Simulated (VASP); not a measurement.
**AlNi3: U from linear response**

Aim: the Hubbard U of AlNi3 from the response of a shell to a shift of its potential. The start is a computed cell from the Materials Project.

Method: PBE, spin-polarised from a ferromagnetic start; plane waves and PAW (Ni, Ni, Al), in the first sound run; inputs show where later runs differ, in VASP 6.6.1.

Report form: the programs' logs are mostly left out.

## 1. The structure

Symmetry: Pm-3m, No. 221, cubic system. The conventional cell has a = 3.523 Å, b = 3.523 Å, c = 3.523 Å, α = 90.00°, β = 90.00°, γ = 90.00°. Nearest to Ni lie 4 Al at 2.49 Å and 8 Ni at 2.49 Å. Ni has 4 Al at 2.49 Å and 8 Ni at 2.49 Å nearest. Nearest to Al lie 12 Ni at 2.49 Å. Farther neighbours are not listed.

Structure file:

```cif
data_structure
_symmetry_space_group_name_H-M 'Pm-3m'
_symmetry_Int_Tables_number 221
_cell_length_a 3.5231
_cell_length_b 3.5231
_cell_length_c 3.5231
_cell_angle_alpha 90.000
_cell_angle_beta 90.000
_cell_angle_gamma 90.000
_cell_volume 43.73
loop_
_atom_site_label
_atom_site_type_symbol
_atom_site_symmetry_multiplicity
_atom_site_Wyckoff_symbol
_atom_site_fract_x
_atom_site_fract_y
_atom_site_fract_z
_atom_site_occupancy
Ni1 Ni 3 c 0.50000 0.50000 0.00000 1
Al1 Al 1 a 0.00000 0.00000 0.00000 1
```

## 2. Ground state

The shifted atom is typed as a species of its own, and density and orbitals are saved as the common start.

INCAR

```
SYSTEM = AlNi3
PREC = Accurate
ENCUT = 350
EDIFF = 1E-06
NELM = 150
ISMEAR = 1
SIGMA = 0.05
LREAL = .FALSE.
ALGO = Normal
GGA = PE
NBANDS = 52
ISPIN = 2
MAGMOM = 1 1 1 1 1 1 0 0
LASPH = .TRUE.
LMAXMIX = 4
LORBIT = 11
LWAVE = .TRUE.
LCHARG = .TRUE.
KPAR = 2
AMIX = 0.2
BMIX = 1E-04
AMIX_MAG = 0.8
BMIX_MAG = 1E-04
```

POSCAR

```
AlNi3
1.0
    7.0461094534      0.0000000000      0.0000000000
    0.0000000000      3.5230547267      0.0000000000
    0.0000000000      0.0000000000      3.5230547267
Ni Ni Al
1 5 2
Direct
    0.2500000000      0.5000000000      0.0000000000
    0.7500000000      0.5000000000      0.0000000000
    0.2500000000      0.0000000000      0.5000000000
    0.7500000000      0.0000000000      0.5000000000
    0.0000000000      0.5000000000      0.5000000000
    0.5000000000      0.5000000000      0.5000000000
    0.0000000000      0.0000000000      0.0000000000
    0.5000000000      0.0000000000      0.0000000000
```

KPOINTS

```
Automatic mesh
0
Gamma
2 4 4
0 0 0
```

Potentials, in the order of the species: Ni, Ni and Al (PBE family, release 64).

Started as:

```bash
$ mpirun -np 2 vasp_std
```

Elapsed: 69 s, on 2 MPI ranks of Intel Xeon Platinum 8259CL at 2.50GHz (Skylake/Cascade Lake), shared host; peak memory 0.43 GiB; 2 min of CPU time.

The k-mesh is coarse for a metal.

Numbers from this step:

```
electronic cycles                                 : 19
electrons                                         : 66
free energy (TOTEN)                               : -43.88 eV
energy at zero smearing                           : -43.88 eV
Fermi energy                                      : 9.984 eV
moment of the cell, from the last line of the log : 0.4174 μB
metallic                                          : yes
```

Spin moment in the PAW sphere by atom:

```csv
atom,spin moment in the PAW sphere (μB)
Ni1,0.0670
Ni2,0.0670
Ni3,0.0670
Ni4,0.0670
Ni5,0.0670
Ni6,0.0670
Al7,0.0020
Al8,0.0020
```

The run ends at a pressure of 6.26 GPa.

## 3. Shifted potential, frozen density, alpha -0.2

This step: PBE, with a shift of one shell's potential, spin-polarised from a ferromagnetic start; plane waves and PAW (Ni, Ni, Al) (VASP 6.6.1).

With the density held, the shell's charge shows the bare response.

Changes to INCAR since step 2:

```diff
@@ -16,4 +16,4 @@
 LORBIT = 11
-LWAVE = .TRUE.
-LCHARG = .TRUE.
+LWAVE = .FALSE.
+LCHARG = .FALSE.
 KPAR = 2
@@ -23 +23,7 @@
 BMIX_MAG = 1E-04
+LDAU = .TRUE.
+LDAUTYPE = 3
+LDAUL = 2 -1 -1
+LDAUU = -0.2 0 0
+LDAUJ = -0.2 0 0
+ICHARG = 11
```

POSCAR is that of step 2.

KPOINTS is that of step 2.

The run starts from files that an earlier step left in the folder.

Started as:

```bash
$ mpirun -np 2 vasp_std
```

Elapsed: 17 s, on 2 MPI ranks; peak memory 0.42 GiB; 27 s of CPU time.

Numbers from this step:

```
electronic cycles       : 4
free energy (TOTEN)     : -42.21 eV
energy at zero smearing : -42.21 eV
Fermi energy            : 10.01 eV
```

Energy at zero smearing: -42.20903 eV.

## 4. Shifted potential, relaxed density, alpha -0.2

With self-consistency the other electrons screen the shift.

Changes to INCAR since step 3:

```diff
@@ -28,2 +28 @@
 LDAUJ = -0.2 0 0
-ICHARG = 11
```

POSCAR is that of step 3.

KPOINTS is that of step 3.

Started as:

```bash
$ mpirun -np 2 vasp_std
```

The job ended after 52 s (2 MPI ranks; peak memory 0.43 GiB).

Numbers from this step:

```
electronic cycles                                 : 11
free energy (TOTEN)                               : -42.20 eV
energy at zero smearing                           : -42.20 eV
Fermi energy                                      : 9.994 eV
moment of the cell, from the last line of the log : 0.4626 μB
```

Energy at zero smearing: -42.19845 eV.

The run ends at a pressure of 6.50 GPa, with forces up to 0.023 eV/Å.

## 5. Shifted potential, frozen density, alpha -0.1

Changes to INCAR since step 4:

```diff
@@ -26,3 +26,4 @@
 LDAUL = 2 -1 -1
-LDAUU = -0.2 0 0
-LDAUJ = -0.2 0 0
+LDAUU = -0.1 0 0
+LDAUJ = -0.1 0 0
+ICHARG = 11
```

POSCAR is that of step 4.

KPOINTS is that of step 4.

The run starts from files that an earlier step left in the folder.

Started as:

```bash
$ mpirun -np 2 vasp_std
```

Run time: 19 s. Hardware: 2 MPI ranks; peak memory 0.42 GiB; 31 s of CPU time.

Numbers from this step:

| Item | Value |
| --- | --- |
| electronic cycles | 3 |
| free energy (TOTEN) | -43.04 eV |
| energy at zero smearing | -43.04 eV |
| Fermi energy | 9.996 eV |
| moment of the cell, from the last line of the log | 0.4174 μB |

Energy at zero smearing: -43.04098 eV.

## 6. Shifted potential, relaxed density, alpha -0.1

Changes to INCAR since step 5:

```diff
@@ -28,2 +28 @@
 LDAUJ = -0.1 0 0
-ICHARG = 11
```

POSCAR is that of step 5.

KPOINTS is that of step 5.

Started as:

```bash
$ mpirun -np 2 vasp_std
```

Elapsed: 38 s, on 2 MPI ranks; peak memory 0.44 GiB.

This step gave:

- electronic cycles: 8
- Fermi energy: 9.989 eV
- moment of the cell, from the last line of the log: 0.443 μB

Energy at zero smearing: -43.03843 eV.

The run ends at a pressure of 6.37 GPa, with forces up to 0.012 eV/Å.

## 7. Shifted potential, frozen density, alpha 0.1

Changes to INCAR since step 6:

```diff
@@ -26,3 +26,4 @@
 LDAUL = 2 -1 -1
-LDAUU = -0.1 0 0
-LDAUJ = -0.1 0 0
+LDAUU = 0.1 0 0
+LDAUJ = 0.1 0 0
+ICHARG = 11
```

POSCAR is that of step 6.

KPOINTS is that of step 6.

The WAVECAR or CHGCAR of an earlier step is read.

Started as:

```bash
$ mpirun -np 2 vasp_std
```

Run time: 19 s. Hardware: 2 MPI ranks; peak memory 0.42 GiB.

Energy at zero smearing: -44.72558 eV.

## 8. Shifted potential, relaxed density, alpha 0.1

Changes to INCAR since step 7:

```diff
@@ -28,2 +28 @@
 LDAUJ = 0.1 0 0
-ICHARG = 11
```

POSCAR is that of step 7.

KPOINTS is that of step 7.

Started as:

```bash
$ mpirun -np 2 vasp_std
```

The job ended after 36 s (2 MPI ranks; peak memory 0.43 GiB).

Energy at zero smearing: -44.72291 eV.

The run ends at a pressure of 6.09 GPa, with forces up to 0.012 eV/Å.

## 9. Shifted potential, frozen density, alpha 0.2

Changes to INCAR since step 8:

```diff
@@ -26,3 +26,4 @@
 LDAUL = 2 -1 -1
-LDAUU = 0.1 0 0
-LDAUJ = 0.1 0 0
+LDAUU = 0.2 0 0
+LDAUJ = 0.2 0 0
+ICHARG = 11
```

POSCAR is that of step 8.

KPOINTS is that of step 8.

The WAVECAR or CHGCAR of an earlier step is read.

Started as:

```bash
$ mpirun -np 2 vasp_std
```

Wall time 15 s (2 MPI ranks); peak memory 0.42 GiB; 25 s of CPU time.

Energy at zero smearing: -45.57751 eV.

## 10. Shifted potential, relaxed density, alpha 0.2

Changes to INCAR since step 9:

```diff
@@ -28,2 +28 @@
 LDAUJ = 0.2 0 0
-ICHARG = 11
```

POSCAR is that of step 9.

KPOINTS is that of step 9.

Started as:

```bash
$ mpirun -np 2 vasp_std
```

It took 39 s on 2 MPI ranks; peak memory 0.44 GiB.

Energy at zero smearing: -45.56746 eV.

The run ends at a pressure of 5.96 GPa, with forces up to 0.023 eV/Å.

## 11. Summary

This step: linear-response U, PBE; plane waves and PAW (VASP 6.6.1).

No new run; the numbers come from the runs before.

This step gave:

```
bare response          : 0.6590 e/eV
screened response      : 0.1510 e/eV
U from linear response : 5.105 eV
```

The electrons in the shell of the shifted atom by potential shift:

```csv
potential shift (eV),frozen density (e),relaxed density (e)
-0.200,8.26,8.37
-0.100,8.33,8.38
0.000,8.40,8.40
0.100,8.46,8.41
0.200,8.52,8.43
```

## 12. What came out

```
U from linear response : 5.11 eV
bare response          : 0.659 e/eV
screened response      : 0.151 e/eV
```

In words: Linear response gives U = 5.1 eV for the d shell of Ni. U = 1/χ − 1/χ₀, with χ the screened and χ₀ the bare slope of the shell's charge; in this program a positive shift raises the charge. The charges are printed to three decimals, which adds noise to both slopes. The value belongs to this projector sphere, magnetic state and cell; a small cell changes it, since the images are shifted too. The bare response exceeds the screened one, as it must for a positive U.

[Lines on the potential files, build, host, timing and source positions are cut from VASP's logs without a mark.]

[Logs are printed without paths, hosts, clocks, repeated set-up lines and the standing remarks that a program may print on its own settings, such as how far it seeks lower states.]

[Hosts, paths, dates, database ids (printed as entryN), source tags and the programs' standing remarks are cut or masked in the printed files.]

[Runs that stopped without an error message from VASP are left out.]

[In band tables of VASP the shares of atoms and orbitals are scaled to a sum of 1 inside the atoms' spheres.]
